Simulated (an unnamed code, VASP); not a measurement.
# Cross-check of MoS2 between VASP and the unnamed code, part 2 of 3

Aim: how closely do two programs agree when they are given the same cell, functional and k mesh? The cell is taken from a series of VASP runs on this material, whose earlier steps may have relaxed, scaled or displaced it; both programs get it as it stands.

VASP 6.6.1 and the unnamed code.

So far: The starting structure; the unnamed code: zone-centre phonons, PBE.

## 3. VASP: zone-centre phonons, PBE

Level of this step: PBE, no spin polarisation; plane waves and PAW (Mo_sv, S) (VASP).

The same cell, functional and mesh now go to VASP, with its own data sets and cutoff.

Lines of VASP's logs that name or quote its potential files are left out.

Contents of INCAR:

```
SYSTEM = MoS2
PREC = Accurate
ENCUT = 400
EDIFF = 1E-08
NELM = 100
ISMEAR = 0
SIGMA = 0.05
LREAL = .FALSE.
ALGO = Normal
GGA = PE
NBANDS = 32
LORBIT = 11
LWAVE = .FALSE.
LCHARG = .FALSE.
KPAR = 4
IBRION = 8
LEPSILON = .TRUE.
ISIF = 2
```

Contents of POSCAR:

```
MoS2
1.0
    3.1830027894      0.0000000000      0.0000000000
   -1.5915013947      2.7565612759      0.0000000000
    0.0000000000      0.0000000000     13.5252523405
Mo S
2 4
Direct
    0.3333333333      0.6666666667      0.2500000000
    0.6666666667      0.3333333333      0.7500000000
    0.3333333333      0.6666666667      0.6345095549
    0.6666666667      0.3333333333      0.1345095549
    0.3333333333      0.6666666667      0.8654904451
    0.6666666667      0.3333333333      0.3654904451
```

Contents of KPOINTS:

```
Automatic mesh
0
Gamma
7 7 2
0 0 0
```

Potentials, in the order of the species: Mo_sv and S (PBE family, release 64).

Launch:

```bash
> mpirun -np 4 vasp_std
```

What it wrote:

```text
[banner, memory and clock lines left out]
running    4 mpi-ranks, on    1 nodes
 distrk:  each k-point on    1 cores,    4 groups
 distr:  one band on    1 cores,    1 groups

 POSCAR found type information on POSCAR MoS
 POSCAR found :  2 types and       6 ions
 LDA part: xc-table for (Slater+PW92), standard interpolation
 POSCAR, INCAR and KPOINTS ok, starting setup
 FFT: planning ... GRIDC
 FFT: planning ... GRID_SOFT
 FFT: planning ... GRID
 WAVECAR not read
 entering main loop
       N       E                     dE             d eps       ncg     rms          rms(c)
DAV:   1     0.378907104570E+03    0.37891E+03   -0.26197E+04  1184   0.125E+03
DAV:   2    -0.256822611958E+02   -0.40459E+03   -0.39452E+03  1264   0.344E+02
DAV:   3    -0.462705977166E+02   -0.20588E+02   -0.20421E+02  1336   0.694E+01
DAV:   4    -0.467131375939E+02   -0.44254E+00   -0.44105E+00  1280   0.103E+01
DAV:   5    -0.467252498321E+02   -0.12112E-01   -0.12105E-01  1312   0.157E+00    0.332E+01
DAV:   6    -0.445084412516E+02    0.22168E+01   -0.21241E+01  1136   0.248E+01    0.129E+01
DAV:   7    -0.440332749403E+02    0.47517E+00   -0.90883E+00  1168   0.158E+01    0.794E+00
DAV:   8    -0.436853258147E+02    0.34795E+00   -0.14011E+00  1296   0.665E+00    0.269E+00
DAV:   9    -0.436945390531E+02   -0.92132E-02   -0.12979E-01  1328   0.177E+00    0.121E+00
DAV:  10    -0.436867255967E+02    0.78135E-02   -0.51461E-02  1240   0.131E+00    0.321E-01
DAV:  11    -0.436868596835E+02   -0.13409E-03   -0.20625E-03  1296   0.260E-01    0.159E-01
DAV:  12    -0.436867828749E+02    0.76809E-04   -0.69936E-04  1248   0.139E-01    0.421E-02
DAV:  13    -0.436868059544E+02   -0.23079E-04   -0.13011E-04  1248   0.568E-02    0.179E-02
DAV:  14    -0.436868116151E+02   -0.56608E-05   -0.14713E-05  1224   0.215E-02    0.754E-03
DAV:  15    -0.436868126861E+02   -0.10710E-05   -0.25018E-06  1360   0.666E-03    0.621E-03
DAV:  16    -0.436868125265E+02    0.15957E-06   -0.12510E-06  1312   0.611E-03    0.184E-03
DAV:  17    -0.436868126023E+02   -0.75738E-07   -0.70520E-08  1112   0.141E-03    0.432E-04
DAV:  18    -0.436868125908E+02    0.11502E-07   -0.14645E-09   784   0.230E-04    0.173E-04
DAV:  19    -0.436868125919E+02   -0.11496E-08   -0.59110E-10   736   0.141E-04
   1 F= -.43686813E+02 E0= -.43686813E+02  d E =-.781357E-18
 Linear response reoptimize wavefunctions to high precision
DAV:   1    -0.436868125908E+02    0.11560E-08   -0.18150E-10   824   0.665E-05
DAV:   2    -0.436868125906E+02    0.16553E-09   -0.42321E-11   736   0.294E-05
DAV:   3    -0.436868125907E+02   -0.14552E-09   -0.14101E-11   728   0.139E-05
 Linear response G [H, r] |phi>, progress :
  Direction:   1
       N       E                     dE             d eps       ncg     rms
RMM:   1    -0.255856290489E+03   -0.25586E+03    0.34251E+02  1769   0.217E+02
RMM:   2    -0.233348530609E+03    0.22508E+02   -0.15323E+02  1642   0.536E+01
RMM:   3    -0.235561243714E+03   -0.22127E+01   -0.10738E+01  1894   0.137E+01
RMM:   4    -0.235696548378E+03   -0.13530E+00   -0.88366E-01  2036   0.321E+00
RMM:   5    -0.235704223614E+03   -0.76752E-02   -0.92115E-02  2120   0.979E-01
RMM:   6    -0.235705129084E+03   -0.90547E-03   -0.10883E-02  2098   0.318E-01
RMM:   7    -0.235705232890E+03   -0.10381E-03   -0.23473E-05  2216   0.785E-02
RMM:   8    -0.235705242941E+03   -0.10051E-04   -0.56861E-04  2205   0.259E-02
RMM:   9    -0.235705245345E+03   -0.24046E-05   -0.13157E-04  2293   0.109E-02
RMM:  10    -0.235705245285E+03    0.60297E-07   -0.33269E-05  2239   0.461E-03
RMM:  11    -0.235705245600E+03   -0.31467E-06    0.48309E-05  2266   0.276E-03
RMM:  12    -0.235705246275E+03   -0.67524E-06   -0.59439E-05  2237   0.206E-03
RMM:  13    -0.235705246424E+03   -0.14946E-06   -0.37910E-05  2116   0.177E-03
RMM:  14    -0.235705246765E+03   -0.34019E-06   -0.98528E-06  1970   0.166E-03
RMM:  15    -0.235705246336E+03    0.42864E-06   -0.50640E-05  1891   0.160E-03
RMM:  16    -0.235705246647E+03   -0.31144E-06   -0.74955E-05  1812   0.159E-03
RMM:  17    -0.235705246701E+03   -0.53689E-07   -0.58926E-05  1797   0.158E-03
 Linear response G [H, r] |phi>, progress :
  Direction:   2
       N       E                     dE             d eps       ncg     rms
RMM:   1    -0.260870019241E+03   -0.26087E+03    0.26550E+02  1796   0.219E+02
RMM:   2    -0.242965217515E+03    0.17905E+02   -0.16467E+02  1685   0.539E+01
RMM:   3    -0.245239538141E+03   -0.22743E+01   -0.10234E+01  1891   0.133E+01
RMM:   4    -0.245353761715E+03   -0.11422E+00   -0.91312E-01  2027   0.306E+00
RMM:   5    -0.245357573631E+03   -0.38119E-02   -0.77988E-02  2129   0.943E-01
RMM:   6    -0.245358207888E+03   -0.63426E-03   -0.10335E-02  2133   0.312E-01
RMM:   7    -0.245358244770E+03   -0.36882E-04    0.42579E-04  2197   0.749E-02
RMM:   8    -0.245358254201E+03   -0.94313E-05   -0.12018E-03  2264   0.247E-02
RMM:   9    -0.245358254251E+03   -0.49953E-07    0.55850E-05  2287   0.100E-02
[...]
RMM:  11    -0.118788780382E+01    0.78351E-04    0.70651E-06  1808   0.470E-03    0.243E-03
RMM:  12    -0.118790180289E+01   -0.13999E-04   -0.36211E-05  1880   0.268E-03    0.294E-03
RMM:  13    -0.118789643742E+01    0.53655E-05   -0.20330E-05  1821   0.108E-03    0.830E-04
RMM:  14    -0.118790056454E+01   -0.41271E-05   -0.97467E-06  1871   0.416E-04    0.236E-04
[...]
force on displaced ion       1 direction 1 : -19.638   0.004   0.000
 Born effective charge ion    1 direction 1 :  -0.939   0.000   0.000
 Linear response progress:
  Degree of freedom:   2/  4
       N       E                     dE             d eps       ncg     rms          rms(c)
RMM:   1    -0.939323885269E+00   -0.93932E+00    0.41621E+00  1177   0.151E+01
RMM:   2    -0.739021833750E+00    0.20030E+00   -0.30513E-01  1544   0.248E+00    0.206E-01
RMM:   3    -0.738151012114E+00    0.87082E-03   -0.11003E-02  1778   0.420E-01    0.119E-01
RMM:   4    -0.736677445794E+00    0.14736E-02   -0.14556E-03  1926   0.129E-01    0.670E-02
RMM:   5    -0.736303752639E+00    0.37369E-03   -0.32095E-04  2118   0.418E-02    0.355E-02
RMM:   6    -0.736204204689E+00    0.99548E-04   -0.45946E-05  1966   0.201E-02    0.679E-03
RMM:   7    -0.736246577840E+00   -0.42373E-04    0.44693E-05  1841   0.651E-03    0.218E-03
RMM:   8    -0.736268780040E+00   -0.22202E-04    0.55149E-06  2078   0.302E-03    0.895E-04
RMM:   9    -0.736269558145E+00   -0.77810E-06    0.18147E-06  1987   0.123E-03    0.250E-04
RMM:  10    -0.736267551088E+00    0.20071E-05    0.44928E-06  1998   0.520E-04    0.102E-04
RMM:  11    -0.736267768774E+00   -0.21769E-06    0.85108E-07  2194   0.248E-04    0.644E-05
RMM:  12    -0.736267713620E+00    0.55154E-07    0.60341E-08  1993   0.161E-04    0.181E-05
RMM:  13    -0.736267688952E+00    0.24668E-07    0.36338E-08  2285   0.101E-04    0.944E-06
RMM:  14    -0.736267718767E+00   -0.29816E-07    0.13538E-07  2073   0.737E-05    0.495E-06
RMM:  15    -0.736267810592E+00   -0.91825E-07    0.65886E-08  2022   0.631E-05    0.137E-06
RMM:  16    -0.736267792654E+00    0.17938E-07    0.15644E-07  2157   0.543E-05    0.143E-06
RMM:  17    -0.736267818911E+00   -0.26257E-07    0.52151E-08  2041   0.507E-05    0.692E-07
RMM:  18    -0.736267825271E+00   -0.63596E-08    0.67418E-08  1678   0.484E-05    0.110E-06
 first order change of Fermi-energy   0.12802E-02
 force on displaced ion       1 direction 3 :  -0.000  -0.000 -29.634
 Born effective charge ion    1 direction 3 :   0.000   0.000  -0.339
 Linear response progress:
  Degree of freedom:   3/  4
       N       E                     dE             d eps       ncg     rms          rms(c)
RMM:   1    -0.107123737257E+00   -0.10712E+00   -0.12763E-01  7565   0.134E+00
RMM:   2    -0.924443510614E-01    0.14679E-01   -0.13834E-02  5126   0.426E-01    0.119E-01
RMM:   3    -0.928963255241E-01   -0.45197E-03   -0.71146E-04  5595   0.945E-02    0.686E-02
RMM:   4    -0.932918011269E-01   -0.39548E-03   -0.13307E-04  5511   0.442E-02    0.122E-02
RMM:   5    -0.932757698620E-01    0.16031E-04   -0.94968E-06  5917   0.106E-02    0.650E-03
RMM:   6    -0.932466095048E-01    0.29160E-04   -0.11316E-06  5582   0.455E-03    0.150E-03
RMM:   7    -0.932602162685E-01   -0.13607E-04   -0.16168E-06  5826   0.151E-03    0.688E-04
RMM:   8    -0.932651716850E-01   -0.49554E-05   -0.63252E-07  5997   0.602E-04    0.269E-04
RMM:   9    -0.932654492765E-01   -0.27759E-06   -0.16049E-06  6257   0.187E-04    0.735E-05
RMM:  10    -0.932651649271E-01    0.28435E-06   -0.19222E-06  6105   0.846E-05    0.306E-05
RMM:  11    -0.932651767325E-01   -0.11805E-07   -0.23170E-06  6019   0.539E-05    0.797E-06
RMM:  12    -0.932652177667E-01   -0.41034E-07   -0.23913E-06  6077   0.364E-05    0.651E-06
RMM:  13    -0.932652371127E-01   -0.19346E-07   -0.23640E-06  5781   0.309E-05    0.127E-06
RMM:  14    -0.932652497166E-01   -0.12604E-07   -0.23919E-06  5422   0.286E-05    0.426E-07
RMM:  15    -0.932652488897E-01    0.82689E-09   -0.23861E-06  3765   0.276E-05    0.252E-07
RMM:  16    -0.932652505158E-01   -0.16261E-08   -0.24151E-06  3425   0.275E-05    0.144E-07
RMM:  17    -0.932652486012E-01    0.19146E-08   -0.23980E-06  3391   0.275E-05    0.123E-07
RMM:  18    -0.932652507827E-01   -0.21815E-08   -0.24185E-06  3223   0.274E-05    0.865E-08
 first order change of Fermi-energy   0.39005E-01
 force on displaced ion       3 direction 1 :  -9.432   0.000  -0.001
 Born effective charge ion    3 direction 1 :   0.474  -0.000  -0.000
 Linear response progress:
  Degree of freedom:   4/  4
       N       E                     dE             d eps       ncg     rms          rms(c)
RMM:   1    -0.168933508837E+00   -0.16893E+00   -0.13883E-01  2517   0.142E+00
RMM:   2    -0.148928909147E+00    0.20005E-01   -0.15365E-02  1635   0.459E-01    0.340E-01
RMM:   3    -0.149066057458E+00   -0.13715E-03   -0.14792E-03  1653   0.129E-01    0.231E-01
RMM:   4    -0.149263924579E+00   -0.19787E-03   -0.25888E-04  1648   0.683E-02    0.405E-02
RMM:   5    -0.149310470323E+00   -0.46546E-04   -0.10379E-04  1608   0.406E-02    0.186E-02
RMM:   6    -0.149317062515E+00   -0.65922E-05    0.42274E-07  1766   0.138E-02    0.576E-03
RMM:   7    -0.149317629834E+00   -0.56732E-06   -0.62424E-07  1861   0.427E-03    0.255E-03
RMM:   8    -0.149319682471E+00   -0.20526E-05    0.80247E-06  1835   0.147E-03    0.671E-04
RMM:   9    -0.149322680779E+00   -0.29983E-05    0.17859E-06  1762   0.533E-04    0.360E-04
RMM:  10    -0.149325643714E+00   -0.29629E-05    0.14215E-06  1782   0.411E-04    0.158E-04
RMM:  11    -0.149325761846E+00   -0.11813E-06    0.87670E-07  1859   0.180E-04    0.146E-04
RMM:  12    -0.149325862812E+00   -0.10097E-06    0.10664E-06  1775   0.148E-04    0.647E-05
RMM:  13    -0.149325953080E+00   -0.90268E-07    0.90769E-07  1967   0.741E-05    0.232E-05
RMM:  14    -0.149326024916E+00   -0.71836E-07    0.13451E-06  1959   0.417E-05    0.138E-05
[...]
RMM:  21    -0.149326077617E+00    0.19884E-08    0.14447E-06  1199   0.269E-05    0.356E-07
RMM:  22    -0.149326078958E+00   -0.13410E-08    0.14467E-06  1103   0.269E-05    0.255E-07
RMM:  23    -0.149326078385E+00    0.57358E-09    0.14356E-06  1092   0.269E-05    0.380E-07
RMM:  24    -0.149326078220E+00    0.16523E-09    0.14636E-06  1087   0.269E-05    0.287E-07
RMM:  25    -0.149326078799E+00   -0.57909E-09    0.14338E-06  1086   0.269E-05    0.399E-07
RMM:  26    -0.149326079042E+00   -0.24360E-09    0.14698E-06  1070   0.269E-05    0.323E-07
RMM:  27    -0.149326077995E+00    0.10471E-08    0.14482E-06  1067   0.269E-05    0.421E-07
RMM:  28    -0.149326079495E+00   -0.15001E-08    0.14602E-06  1067   0.269E-05    0.359E-07
 first order change of Fermi-energy   0.44537E+00
 force on displaced ion       3 direction 3 :  -0.000   0.000 -16.749
 Born effective charge ion    3 direction 3 :   0.000   0.000   0.169
 Born effective charges drift removed
 Linear response finished
```

[end of part 2 of 3]

[Lines on the potential files, build, host, timing and source positions are cut from VASP's logs without a mark.]

[Logs are printed without paths, hosts, clocks, repeated set-up lines and the standing remarks that a program may print on its own settings, such as how far it seeks lower states.]

[Hosts, paths, dates, database ids (printed as entryN), source tags and the programs' standing remarks are cut or masked in the printed files.]
